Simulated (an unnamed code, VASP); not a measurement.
## Mg2Al2Se5: VASP beside the unnamed code

Aim: how closely do two programs agree when they are given the same cell, functional and k mesh? The structure shown is the end of the VASP relaxation below.

Method: plane waves, with VASP 6.6.1 beside it; single point at LDA and band structure at LDA, in the unnamed code.

**1. Starting point**

The cell holds 9 atoms: 5 Se, 2 Al and 2 Mg. Cell: a = 3.887 Å, b = 3.887 Å, c = 27.685 Å, α = 90.0°, β = 90.0°, γ = 120.0°. It derives from Mg2Al2Se5. As first built, before any earlier steps moved the atoms (in the runner's words): kind sheets cut from a layered crystal; sheets 1. Vacuum lies along c.

Structure file:

```xyz
9
Lattice="3.8873 0.0000 0.0000 -1.9436 3.3665 0.0000 0.0000 0.0000 27.6849" Properties=species:S:1:pos:R:3
Se    0.0000    2.2443   20.0872
Se    1.9436    1.1222   16.7595
Se    0.0000    0.0000   13.8425
Se    0.0000    2.2443   10.9254
Se    1.9436    1.1222    7.5977
Al    1.9436    1.1222   19.0448
Al    0.0000    2.2443    8.6401
Mg    0.0000    2.2443   15.3960
Mg    1.9436    1.1222   12.2889
```

**2. VASP: relaxation, LDA**

This run makes the geometry at which the two programs are then compared.

Lines of VASP's logs that name or quote its potential files are left out.

File INCAR:

```
SYSTEM = Mg2Al2Se5
PREC = Normal
ENCUT = 300
EDIFF = 1E-05
NELM = 120
ISMEAR = 0
SIGMA = 0.05
LREAL = .FALSE.
ALGO = Fast
GGA = CA
NBANDS = 29
LORBIT = 11
LWAVE = .FALSE.
LCHARG = .FALSE.
KPAR = 4
IBRION = 2
NSW = 40
ISIF = 2
EDIFFG = -0.03
POTIM = 0.4
MAXMIX = 40
IDIPOL = 3
LDIPOL = .TRUE.
DIPOL = 0.5 0.5 0.5
```

File POSCAR:

```
Mg2Al2Se5
1.0
    3.8872864200      0.0000000000      0.0000000000
   -1.9436432100      3.3664887910      0.0000000000
    0.0000000000      0.0000000000     27.6849024961
Se Al Mg
5 2 2
Direct
    0.3333333330      0.6666666670      0.7290942240
    0.6666666670      0.3333333330      0.6086058500
    0.0000000000      0.0000000000      0.5000000000
    0.3333333330      0.6666666670      0.3913941500
    0.6666666670      0.3333333330      0.2709057760
    0.6666666670      0.3333333330      0.6911979530
    0.3333333330      0.6666666670      0.3088020470
    0.3333333330      0.6666666670      0.5571369710
    0.6666666670      0.3333333330      0.4428630290
```

File KPOINTS:

```
Automatic mesh
0
Gamma
9 9 1
0 0 0
```

The projector-augmented-wave data sets are Se, Al and Mg (LDA family, release 64).

Run with:

```sh
$ mpirun -np 4 vasp_std
```

Numbers of over 12 decimals in the logs are rounded to 6 here.

Output:

```text
[banner, memory and clock lines left out]
running    4 mpi-ranks, on    1 nodes
 distrk:  each k-point on    1 cores,    4 groups
 distr:  one band on    1 cores,    1 groups

 POSCAR found type information on POSCAR SeAlMg
 POSCAR found :  3 types and       9 ions
 LDA part: xc-table for (Slater(with rela. corr.)+CA(PZ))
 , standard interpolation
 POSCAR, INCAR and KPOINTS ok, starting setup
 FFT: planning ... GRIDC
 FFT: planning ... GRID_SOFT
 FFT: planning ... GRID
 WAVECAR not read
 entering main loop
       N       E                     dE             d eps       ncg     rms          rms(c)
DAV:   1     0.181980720599E+03    0.18198E+03   -0.10601E+04   696   0.684E+02
DAV:   2    -0.191448130173E+02   -0.20113E+03   -0.19514E+03   975   0.159E+02
DAV:   3    -0.427277665689E+02   -0.23583E+02   -0.23431E+02   823   0.587E+01
DAV:   4    -0.434649410618E+02   -0.73717E+00   -0.73608E+00   944   0.121E+01
DAV:   5    -0.434815571664E+02   -0.16616E-01   -0.16612E-01   891   0.172E+00    0.777E+00
RMM:   6    -0.422102913606E+02    0.12713E+01   -0.17191E+00   696   0.403E+00    0.467E+00
RMM:   7    -0.420016341901E+02    0.20866E+00   -0.19611E+00   696   0.413E+00    0.158E+00
RMM:   8    -0.419681197117E+02    0.33514E-01   -0.34179E-01   696   0.212E+00    0.423E-01
RMM:   9    -0.419599496352E+02    0.81701E-02   -0.28693E-02   698   0.706E-01    0.142E-01
RMM:  10    -0.419612432401E+02   -0.12936E-02   -0.86475E-03   751   0.302E-01    0.127E-01
RMM:  11    -0.419611815147E+02    0.61725E-04   -0.26412E-03   696   0.197E-01    0.387E-02
RMM:  12    -0.419612042023E+02   -0.22688E-04   -0.26192E-04   720   0.764E-02    0.236E-02
RMM:  13    -0.419613619686E+02   -0.15777E-03   -0.98189E-05   682   0.403E-02    0.115E-02
RMM:  14    -0.419613871810E+02   -0.25212E-04   -0.28201E-05   519   0.211E-02    0.481E-03
RMM:  15    -0.419614546864E+02   -0.67505E-04   -0.95754E-06   469   0.117E-02    0.256E-03
RMM:  16    -0.419614905444E+02   -0.35858E-04   -0.13657E-05   479   0.105E-02    0.667E-03
RMM:  17    -0.419615020655E+02   -0.11521E-04   -0.29645E-06   418   0.564E-03    0.111E-03
RMM:  18    -0.419615049260E+02   -0.28605E-05   -0.43272E-07   277   0.367E-03
   1 F= -.41961505E+02 E0= -.41961505E+02  d E =-.419615E+02
[... from here on, the cycles between the ionic steps are left out ...]
   2 F= -.41966039E+02 E0= -.41966039E+02  d E =-.453450E-02
   3 F= -.41966905E+02 E0= -.41966905E+02  d E =-.539997E-02
   4 F= -.41969770E+02 E0= -.41969770E+02  d E =-.286502E-02
   5 F= -.41971295E+02 E0= -.41971295E+02  d E =-.438980E-02
   6 F= -.41971455E+02 E0= -.41971455E+02  d E =-.455019E-02
   7 F= -.41974524E+02 E0= -.41974524E+02  d E =-.306883E-02
   8 F= -.41981639E+02 E0= -.41981639E+02  d E =-.101835E-01
   9 F= -.41986567E+02 E0= -.41986567E+02  d E =-.151121E-01
  10 F= -.41986648E+02 E0= -.41986648E+02  d E =-.151928E-01
  11 F= -.41986658E+02 E0= -.41986658E+02  d E =-.152032E-01
  12 F= -.41986546E+02 E0= -.41986546E+02  d E =0.111957E-03
  13 F= -.41986990E+02 E0= -.41986990E+02  d E =-.331636E-03
  14 F= -.41986937E+02 E0= -.41986937E+02  d E =0.533457E-04
 trial-energy change:    0.000053  1 .order    0.000028   -0.000712    0.000768
 step:   1.6844(harm=  1.6844)  dis= 0.00362  next Energy=   -41.987161 (dE=-0.171E-03)
 bond charge predicted
       N       E                     dE             d eps       ncg     rms          rms(c)
DAV:   1    -0.419870318801E+02   -0.89589E-04   -0.26963E-02   746   0.653E-01    0.795E-02
RMM:   2    -0.419871319269E+02   -0.10005E-03   -0.14135E-03   690   0.151E-01    0.180E-02
RMM:   3    -0.419871504259E+02   -0.18499E-04   -0.15703E-04   656   0.558E-02    0.144E-02
RMM:   4    -0.419871517937E+02   -0.13678E-05   -0.21614E-05   486   0.225E-02
  15 F= -.41987152E+02 E0= -.41987152E+02  d E =-.161834E-03
 curvature:  -1.75 expect dE=-0.625E-06 dE for cont linesearch -0.470E-07
 trial: gam=-0.02627 g(F)=  0.358E-06 g(S)=  0.000E+00 ort = 0.337E-05 (trialstep = 0.314E+01)
 search vector abs. value=  0.472E-06
 reached required accuracy - stopping structural energy minimisation
```

From OUTCAR (step 2):

```text
ion  position               nearest neighbor table
   1  0.333  0.667  0.729-   6 2.48   6 2.48   6 2.48
   2  0.667  0.333  0.609-   6 2.29   8 2.66   8 2.66   8 2.66
   3  0.000  0.000  0.500-   8 2.75   9 2.75   8 2.75   9 2.75   9 2.75   8 2.75
   4  0.333  0.667  0.391-   7 2.29   9 2.66   9 2.66   9 2.66
   5  0.667  0.333  0.271-   7 2.48   7 2.48   7 2.48
   6  0.667  0.333  0.691-   2 2.29   1 2.48   1 2.48   1 2.48
   7  0.333  0.667  0.309-   4 2.29   5 2.48   5 2.48   5 2.48
   8  0.333  0.667  0.557-   2 2.66   2 2.66   2 2.66   3 2.75   3 2.75   3 2.75
   9  0.667  0.333  0.443-   4 2.66   4 2.66   4 2.66   3 2.75   3 2.75   3 2.75

  LATTYP: Found a hexagonal cell.
 ALAT       =     3.8872864200
 C/A-ratio  =     7.1219096061

 Subroutine GETGRP returns: Found 12 space group operations
 (whereof 12 operations were pure point group operations)

The static configuration has the point symmetry D_3d.

 Found     12 irreducible k-points:

   k-points           NKPTS =     12   k-points in BZ     NKDIM =     12   number of bands    NBANDS=     29

   dimension x,y,z NGX =    16 NGY =   16 NGZ =  120
   dimension x,y,z NGXF=    32 NGYF=   32 NGZF=  240

   ENCUT  =  300.0 eV  22.05 Ry    4.70 a.u.   5.49  5.49 39.10*2*pi/ulx,y,z

   NELECT =      40.0000    total number of electrons

 k-points in reciprocal lattice and weights: Automatic mesh
   0.00000000  0.00000000  0.00000000       0.012
   0.11111111  0.00000000  0.00000000       0.074
   0.22222222 -0.00000000  0.00000000       0.074
   0.33333333  0.00000000  0.00000000       0.074
   0.44444444 -0.00000000  0.00000000       0.074
   0.11111111  0.11111111  0.00000000       0.074
   0.22222222  0.11111111  0.00000000       0.148
   0.33333333  0.11111111  0.00000000       0.148
   0.44444444  0.11111111  0.00000000       0.074
   0.22222222  0.22222222  0.00000000       0.074
   0.33333333  0.22222222  0.00000000       0.148
   0.33333333  0.33333333  0.00000000       0.025

 dipolmoment           0.000000      0.000000      0.000000 electrons x Angstroem

 average (electrostatic) potential at core
       1 -64.8743       2 -63.5336       3 -63.3486       4 -63.5336       5 -64.8743
       6 -79.5221       7 -79.5221       8 -41.2653       9 -41.2653

 E-fermi :  -0.1793

 k-point     1 :       0.0000    0.0000    0.0000
  band No.  band energies     occupation
    ...
     16      -0.9863      2.00000
     17      -0.6931      2.00000
     18      -0.6931      2.00000
     19      -0.4251      2.00000
     20      -0.4251      2.00000
     21       0.8117      0.00000
     22       0.9959      0.00000
     23       2.8849      0.00000
     24       3.5661      0.00000
     25       3.7477      0.00000
    ...

 k-point     2 :       0.1111    0.0000    0.0000
  band No.  band energies     occupation
    ...
     16      -1.1789      2.00000
     17      -1.0699      2.00000
     18      -0.8935      2.00000
     19      -0.7844      2.00000
     20      -0.4472      2.00000
     21       1.5177      0.00000
     22       1.6374      0.00000
     23       3.3859      0.00000
     24       3.4778      0.00000
     25       3.5319      0.00000
    ...

 k-point     3 :       0.2222   -0.0000    0.0000
  band No.  band energies     occupation
    ...
     16      -1.6950      2.00000
     17      -1.5515      2.00000
     18      -1.2547      2.00000
     19      -1.0174      2.00000
     20      -0.5722      2.00000
     21       1.8739      0.00000
     22       1.9719      0.00000
     23       3.3199      0.00000
     24       3.4332      0.00000
     25       3.8181      0.00000
    ...

  Total       -2.3797692     -2.3797692      0.0067965      0.0000000      0.0000000      0.0000000
  in kB      -10.5239485    -10.5239485      0.0300557      0.0000000      0.0000000      0.0000000
  external PRESSURE =      -7.0059471 kB  Pullay stress =       0.0000000 kB

  energy-cutoff  :      300.00
  volume of cell :      362.30
      direct lattice vectors                 reciprocal lattice vectors
     3.887286420  0.000000000  0.000000000     0.257248860  0.148522699  0.000000000
    -1.943643210  3.366488791  0.000000000     0.000000000  0.297045397  0.000000000
     0.000000000  0.000000000 27.684902496     0.000000000  0.000000000  0.036120770

 POSITION                                       TOTAL-FORCE (eV/Angst)
 -----------------------------------------------------------------------------------
     -0.00000      2.24433     20.08717         0.000000      0.000000      0.001493
      1.94364      1.12216     16.75947         0.000000     -0.000000     -0.000331
      0.00000      0.00000     13.84245         0.000000      0.000000     -0.000000
     -0.00000      2.24433     10.92544        -0.000000      0.000000      0.000331
      1.94364      1.12216      7.59774        -0.000000      0.000000     -0.001493
      1.94364      1.12216     19.04478        -0.000000     -0.000000      0.001393
     -0.00000      2.24433      8.64013         0.000000      0.000000     -0.001393
     -0.00000      2.24433     15.39601        -0.000000      0.000000     -0.000604
      1.94364      1.12216     12.28889         0.000000      0.000000      0.000604
 -----------------------------------------------------------------------------------
    total drift:                                0.000000     -0.000000     -0.000000

  FREE ENERGIE OF THE ION-ELECTRON SYSTEM (eV)
  ---------------------------------------------------
  free  energy   TOTEN  =       -41.9871517937 eV

  energy  without entropy=      -41.9871517937  energy(sigma->0) =      -41.98715179

 reached required accuracy - stopping structural energy minimisation

 vacuum level on the upper side and lower side of the slab         4.717         4.717

 total charge
# of ion       s       p       d       tot
------------------------------------------
    1        1.454   2.420   0.023   3.897
    2        1.442   2.514   0.020   3.976
    3        1.441   2.493   0.012   3.946
    4        1.442   2.514   0.020   3.976
    5        1.454   2.420   0.023   3.897
    6        0.398   0.353   0.000   0.751
    7        0.398   0.353   0.000   0.751
    8        0.155   0.141   0.038   0.334
    9        0.155   0.141   0.038   0.334
--------------------------------------------------
tot          8.341  13.348   0.175  21.864

[... 3 further parts left out ...]
```

CONTCAR:

```
Mg2Al2Se5
   1.00000000000000
     3.8872864200000001    0.0000000000000000    0.0000000000000000
    -1.9436432100000001    3.3664887910000001    0.0000000000000000
     0.0000000000000000    0.0000000000000000   27.6849024961000012
  Se              Al              Mg
     5     2     2
Direct
     0.3333333329999988    0.6666666670000012    0.7255639325769536
     0.6666666670000012    0.3333333329999988    0.6053648441609375
     0.0000000000000000    0.0000000000000000    0.5000000000000000
     0.3333333329999988    0.6666666670000012    0.3946351558390623
     0.6666666670000012    0.3333333329999988    0.2744360674230466
     0.6666666670000012    0.3333333329999988    0.6879119663087939
     0.3333333329999988    0.6666666670000012    0.3120880336912062
     0.3333333329999988    0.6666666670000012    0.5561158290138151
     0.6666666670000012    0.3333333329999988    0.4438841709861850
```

The gap is read on the k-mesh alone, so it is an upper bound where the band edges lie off the mesh. The run keeps the 12 symmetry operations of its start, so it cannot find a distortion of lower symmetry.

(Continued in part 2 of 3.)

[Lines on the potential files, build, host, timing and source positions are cut from VASP's logs without a mark.]

[Logs are printed without paths, hosts, clocks, repeated set-up lines and the standing remarks that a program may print on its own settings, such as how far it seeks lower states.]

[Hosts, paths, dates, database ids (printed as entryN), source tags and the programs' standing remarks are cut or masked in the printed files.]
